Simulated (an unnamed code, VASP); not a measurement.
**BH3O3: VASP beside the unnamed code**

Wanted: the spread between two codes on one cell, functional and k mesh. The cell is taken from a series of runs on this material, whose earlier steps may have relaxed or scaled it; both programs get it as it stands.

Main program and level: unnamed code; plane waves, with VASP 6.6.1 beside it; single point at PBE with D3(BJ).

## Step 1: The starting structure

The cell holds 28 atoms: 12 O, 4 B and 12 H. Its edges and angles: a = 6.570 Å, b = 7.050 Å, c = 7.050 Å, α = 60.0°, β = 78.8°, γ = 76.3°.

## Step 2: unnamed code: relaxation, PBE with D3(BJ)

The unnamed code runs on its default PAW (the set named soft_2) files.

This run makes the geometry at which the two programs are then compared.

input.yaml

```yaml
crystal:
  lattice:
    - [6.57, 0.0, 0.0]
    - [1.6732475997, 6.8485576927, 0.0]
    - [1.3657309188, 3.2950067782, 6.0811355345]
  atoms:
    - { symbol: O, position: [0.25, 0.125, 0.333] }
    - { symbol: O, position: [0.75, 0.875, 0.667] }
    - { symbol: O, position: [0.25, 0.125, 0.665] }
    - { symbol: O, position: [0.75, 0.875, 0.335] }
    - { symbol: O, position: [0.25, 0.458, 0.332] }
    - { symbol: O, position: [0.75, 0.542, 0.668] }
    - { symbol: O, position: [0.25, 0.347, 0.889] }
    - { symbol: O, position: [0.75, 0.653, 0.111] }
    - { symbol: O, position: [0.25, 0.681, 0.555] }
    - { symbol: O, position: [0.75, 0.319, 0.445] }
    - { symbol: O, position: [0.25, 0.681, 0.888] }
    - { symbol: O, position: [0.75, 0.319, 0.112] }
    - { symbol: B, position: [0.25, 0.236, 0.445] }
    - { symbol: B, position: [0.75, 0.764, 0.555] }
    - { symbol: B, position: [0.25, 0.569, 0.778] }
    - { symbol: B, position: [0.75, 0.431, 0.222] }
    - { symbol: H, position: [0.25, 0.236, 0.111] }
    - { symbol: H, position: [0.75, 0.764, 0.889] }
    - { symbol: H, position: [0.25, 0.236, 0.774] }
    - { symbol: H, position: [0.75, 0.764, 0.226] }
    - { symbol: H, position: [0.25, 0.903, 0.444] }
    - { symbol: H, position: [0.75, 0.097, 0.556] }
    - { symbol: H, position: [0.25, 0.569, 0.441] }
    - { symbol: H, position: [0.75, 0.431, 0.559] }
    - { symbol: H, position: [0.25, 0.903, 0.778] }
    - { symbol: H, position: [0.75, 0.097, 0.222] }
    - { symbol: H, position: [0.25, 0.569, 0.112] }
    - { symbol: H, position: [0.75, 0.431, 0.888] }
kpoints:
  mp_grid: { grid: [3, 3, 3] }
scf:
  occupations: { method: fermi_dirac, width: 0.05 }
hamiltonian:
  xc: pbe
  dispersion: d3bj
output:
  forces: true
  stress: true
relax:
  f_tol: 0.015
  max_steps: 150
  escape_saddle: false
  cell: { stress_tol: 0.1, fix: [] }
```

Launch:

```bash
$ dft run input.yaml --threads 8 --pin off --max-ram 12288MiB --backend cpu --events-out ev --progress --plain --runs-dir out
```

Numbers of over 12 decimals in the logs are rounded to 6 here.

Output:

```text
Engine: dft, aarch64-unknown-linux-gnu
Pseudopotentials: kind: paw
Pseudopotential: O, paw, valence charge 6, recommended cutoff 420 eV (normal), O.paw
Pseudopotential: B, paw, valence charge 3, recommended cutoff 420 eV (normal), B.paw
Pseudopotential: H, paw, valence charge 1, recommended cutoff 420 eV (normal), H.paw
Functional definition: PBE
  parameter kappa = 0.804
  parameter beta = 0.066725
  exchange = pbe_x(kappa = kappa, mu = beta*pi^2/3)
  correlation = pbe_c(beta = beta)
Crystal: 28 atoms, lattice volume = 273.621 Å³
Basis set: ecut = 420 eV, 5363 PW (Γ), exchange–correlation on 90×96×96 points (8 copies of the dense FFT grid, shifted against one another)
Bands: 76, of which v1, the nominal top of the filled ones, is band 48 counted from 1 (47 counted from 0)
Symmetry: 2 space group operations
Space group: P-1 (ITA 2), of the structure as read, at distance tolerance 6.5e-5 Å
k-points: 14 of 27
Non-local potential: O, projectors of the file, l = 0: 2, l = 1: 2, l = 2: 1
Non-local potential: B, projectors of the file, l = 0: 2, l = 1: 2, l = 2: 1
Non-local potential: H, projectors of the file, l = 0: 2, l = 1: 1
PAW form: soft (Blöchl's): semilocal exchange-correlation on the pseudo side does not see the compensation charge
PAW one-centre angular grid: O, 110 points (default); XC on 64 Gauss nodes
PAW one-centre angular grid: B, 110 points (default); XC on 64 Gauss nodes
PAW one-centre angular grid: H, 110 points (default); XC on 64 Gauss nodes
Initial density: superposition of atomic densities (neutral atoms: chi_scale 0, normalization atom), corrected by the library's trained network
Initial wavefunctions: pseudopotential atomic-orbital guess
Functional: x = pbe(κ = 0.804, μ = 0.219515), c = pbe(β = 0.066725)
SCF iter   1: F=—  HF=-7632.285379 eV  |F-HF|=—  |Δ(HF+E_count)|=         —  Δρ=3.71e-3  dr2=3.11e-2  ethr=1.77e-3  ⟨swp⟩=6.2  Hψ=4600  notcnv=0  defer=80
preconditioner: auto → Resta (q_TF=auto, 2.291 Å⁻¹)  ε∞=2.7  [insulator: Δε(μ)=4.836 eV  Ē_g=16.796 eV  σ=0.050 eV  W_gap=1.00  n_scr=58 (ndim 8)  ℏωp=22.0 eV  f_vac=0.216  D(μ)=0.00/eV (n_scr^D=0)  ε∞_Penn≈2.7]
SCF iter   2: F=—  HF=-7632.288853 eV  |F-HF|=—  |Δ(HF+E_count)|=   3.47e-3  Δρ=1.47e-3  dr2=4.22e-3  ethr=3.24e-5  ⟨swp⟩=2.0  Hψ=1909  notcnv=0  defer=315
SCF iter   3: F=—  HF=-7632.291094 eV  |F-HF|=—  |Δ(HF+E_count)|=   2.24e-3  Δρ=5.95e-4  dr2=1.25e-3  ethr=4.40e-6  ⟨swp⟩=2.4  Hψ=1387  notcnv=0  defer=315
SCF iter   4: F=—  HF=-7632.291379 eV  |F-HF|=—  |Δ(HF+E_count)|=   2.85e-4  Δρ=1.39e-4  dr2=8.93e-5  ethr=1.31e-6  ⟨swp⟩=2.0  Hψ=1228  notcnv=0  defer=315
SCF iter   5: F=—  HF=-7632.291514 eV  |F-HF|=—  |Δ(HF+E_count)|=   1.35e-4  Δρ=8.54e-5  dr2=1.70e-5  ethr=9.30e-8  ⟨swp⟩=2.0  Hψ=1246  notcnv=0  defer=315
SCF iter   6: F=—  HF=-7632.291505 eV  |F-HF|=—  |Δ(HF+E_count)|=   8.75e-6  Δρ=3.89e-5  dr2=3.45e-6  ethr=1.77e-8  ⟨swp⟩=2.0  Hψ=1369  notcnv=0  defer=315
SCF iter   7: F=—  HF=-7632.291503 eV  |F-HF|=—  |Δ(HF+E_count)|=   2.12e-6  Δρ=7.34e-6  dr2=1.66e-7  ethr=3.59e-9  ⟨swp⟩=2.0  Hψ=1268  notcnv=0  defer=315
SCF iter   8: F=-7632.291503 eV  HF=-7632.291503 eV  |F-HF|=8.98e-8  |Δ(HF+E_count)|=   2.27e-7  Δρ=6.61e-6  dr2=9.64e-8  ethr=1.04e-10  ⟨swp⟩=5.0  Hψ=3049  notcnv=0
SCF 1 converged in 8 iterations: F = -7632.291503 eV  dr2 = 9.64e-8
  greatest PAW one-centre occupation: 0.857 electrons in one spin orbital (limit 2), on the O atom at site 3 (counted from 0), in its partial waves of l = 0
relax step   1: F+E_penalty+E_count = -7632.29150301 eV  Δ(F+E_penalty+E_count) = +0.000e0 eV  max|allowed force component| = 3.395e0 eV/Å  Δτ_max = 0.0000 Å  P = -10.258 GPa  Ω = 273.621 Å³  (8 SCF iters, dr2 threshold 1.00e-7 eV, accepted)
[...]
relax step  17: F+E_penalty+E_count = -7638.66817018 eV  Δ(F+E_penalty+E_count) = -6.289e-4 eV  max|allowed force component| = 2.268e-3 eV/Å  Δτ_max = 0.0065 Å  P = -0.004 GPa  Ω = 264.631 Å³  energy of the carried Pulay correction = +1.505e-3 eV  (6 SCF iters, dr2 threshold 4.06e-8 eV, accepted)
[...]
relax step  18: F+E_penalty+E_count = -7638.66717486 eV  Δ(F+E_penalty+E_count) = +9.953e-4 eV  max|allowed force component| = 2.334e-3 eV/Å  Δτ_max = 0.0000 Å  P = -0.006 GPa  Ω = 264.631 Å³  stress off target by 7.70e-2 GPa  SCF on the basis re-selected at this cell (its energy is not comparable with the rows above)  (4 SCF iters)
basis re-selected at this cell: Δ(F+E_penalty+E_count) = +9.953e-4 eV, ΔP = -0.002 GPa vs the last step (what re-selecting the basis moved, of the pressure what is left beyond the Pulay correction that the steps carried, after the strain that the cell walked since its last selection, with what the two solves' SCF thresholds leave and, on support functions, any second-order correction that the steps lacked; it is no m [...]
SCF converged after 4 iterations
Free energy (F): -7638.667175 eV
Harris-Foulkes:  -7638.667175 eV  (|F-HF|=3.29e-9)
Internal energy: -7638.667175 eV  (E = F + TS)
E sigma→0 (E₀):  -7638.667175 eV
Fermi energy:    2.092144 eV
--- Per-component energies (eV) ---
  E_band       = -759.494579
  E_kinetic    = 2474.390834
  E_local      = -7214.338249  (includes V_loc(G=0)·N_el)
  E_nonlocal   = 646.541257
  E_hartree    = 2601.866098
  E_xc         = -1113.789167
  E_vxc        = -1410.597366  (∫ρ·V_xc dr)
  E_paw        = -2228.100099  (= ΣΔE_a)
  E_vpaw       = -459.240314  (= ΣTr[D̂ρ^β])
  E_aug_tail   = 0.017004  (compensation charges beyond the density's cutoff)
  E_ewald      = -2803.680873
  E_disp       = -1.573980  (pairwise vdW)
  E_smearing   = -0.000000  (= −TS)
  E_closure    = 0.000000  (closes the sum)
  Σ components = -7638.667175   (vs F -7638.667175, Δ=0.00e0)
--- Forces (eV/Å), atoms counted from 1 ---
  atom   1  O     -0.00009154     0.00233431     0.00058930
  atom   2  O      0.00009154    -0.00233431    -0.00058930
  atom   3  O     -0.00126863     0.00003776    -0.00101418
  atom   4  O      0.00126863    -0.00003776     0.00101418
  atom   5  O     -0.00066704     0.00008483     0.00117268
  atom   6  O      0.00066704    -0.00008483    -0.00117268
  atom   7  O     -0.00056379     0.00103919    -0.00148826
  atom   8  O      0.00056379    -0.00103919     0.00148826
  atom   9  O      0.00037345    -0.00016781     0.00084040
  atom  10  O     -0.00037345     0.00016781    -0.00084040
  atom  11  O     -0.00031538    -0.00130932    -0.00050668
  atom  12  O      0.00031538     0.00130932     0.00050668
  atom  13  B      0.00124706    -0.00221717    -0.00120886
  atom  14  B     -0.00124706     0.00221717     0.00120886
  atom  15  B     -0.00128040    -0.00100248    -0.00001606
  atom  16  B      0.00128040     0.00100248     0.00001606
  atom  17  H     -0.00071150    -0.00051300     0.00048215
  atom  18  H      0.00071150     0.00051300    -0.00048215
  atom  19  H      0.00002316    -0.00021408     0.00072632
  atom  20  H     -0.00002316     0.00021408    -0.00072632
  atom  21  H     -0.00052422    -0.00100118     0.00018798
  atom  22  H      0.00052422     0.00100118    -0.00018798
  atom  23  H     -0.00044377     0.00074521    -0.00000085
  atom  24  H      0.00044377    -0.00074521     0.00000085
  atom  25  H     -0.00028307     0.00063032     0.00013889
  atom  26  H      0.00028307    -0.00063032    -0.00013889
  atom  27  H      0.00026069     0.00017084    -0.00022933
  atom  28  H     -0.00026069    -0.00017084     0.00022933
  max |Σ_I F_I| component: 0.00e0 eV/Å
--- Stress (GPa, compression-positive) ---
       -0.006350      -0.038329       0.059995
       -0.038327       0.005864      -0.010765
        0.059960      -0.010751      -0.018427
  P = ⅓ Tr σ = -0.0063 GPa (-0.063 kbar)
--- Relaxed structure (16 steps of the walk, 16 accepted, 2 SCFs on fresh bases) ---
  F+E_penalty+E_count = -7638.66717486 eV   max|allowed force component| = 2.334e-3 eV/Å   (the final SCF, on the basis selected at the relaxed cell)
  cell:  # Å, volume = 264.6312 Å³
    - [6.506120, -0.073904, 0.125855]
    - [1.579941, 6.771832, 0.010085]
    - [1.431877, 3.232279, 6.008406]
  atoms:
    - { symbol: O, position: [0.239396, 0.124948, 0.301791] }
    - { symbol: O, position: [0.760604, 0.875052, 0.698209] }
    - { symbol: O, position: [0.237130, 0.097389, 0.657024] }
    - { symbol: O, position: [0.762870, 0.902611, 0.342976] }
    - { symbol: O, position: [0.245572, 0.451778, 0.328666] }
    - { symbol: O, position: [0.754428, 0.548222, 0.671334] }
    - { symbol: O, position: [0.270227, 0.324971, 0.859473] }
    - { symbol: O, position: [0.729773, 0.675029, 0.140527] }
    - { symbol: O, position: [0.255276, 0.682499, 0.534694] }
    - { symbol: O, position: [0.744724, 0.317501, 0.465306] }
    - { symbol: O, position: [0.255215, 0.654687, 0.889334] }
    - { symbol: O, position: [0.744785, 0.345313, 0.110666] }
    - { symbol: B, position: [0.239987, 0.224524, 0.429546] }
    - { symbol: B, position: [0.760013, 0.775476, 0.570454] }
    - { symbol: B, position: [0.260933, 0.553728, 0.761212] }
    - { symbol: B, position: [0.739067, 0.446272, 0.238788] }
    - { symbol: H, position: [0.261406, 0.247005, 0.026092] }
    - { symbol: H, position: [0.738594, 0.752995, 0.973908] }
    - { symbol: H, position: [0.248254, 0.182187, 0.734832] }
    - { symbol: H, position: [0.751746, 0.817813, 0.265168] }
    - { symbol: H, position: [0.243458, 0.958481, 0.387524] }
    - { symbol: H, position: [0.756542, 0.041519, 0.612476] }
    - { symbol: H, position: [0.254110, 0.596425, 0.455043] }
    - { symbol: H, position: [0.745890, 0.403575, 0.544957] }
    - { symbol: H, position: [0.245745, 0.821748, 0.804022] }
    - { symbol: H, position: [0.754255, 0.178252, 0.195978] }
    - { symbol: H, position: [0.249537, 0.530379, 0.162343] }
    - { symbol: H, position: [0.750463, 0.469621, 0.837657] }
```

It took 78 s on 8 threads of Arm Neoverse N1, shared host; peak memory 1.2 GiB.

[end of part 1 of 2]

[Lines on the potential files, build, host, timing and source positions are cut from VASP's logs without a mark.]

[Logs are printed without paths, hosts, clocks, repeated set-up lines and the standing remarks that a program may print on its own settings, such as how far it seeks lower states.]

[Hosts, paths, dates, database ids (printed as entryN), source tags and the programs' standing remarks are cut or masked in the printed files.]
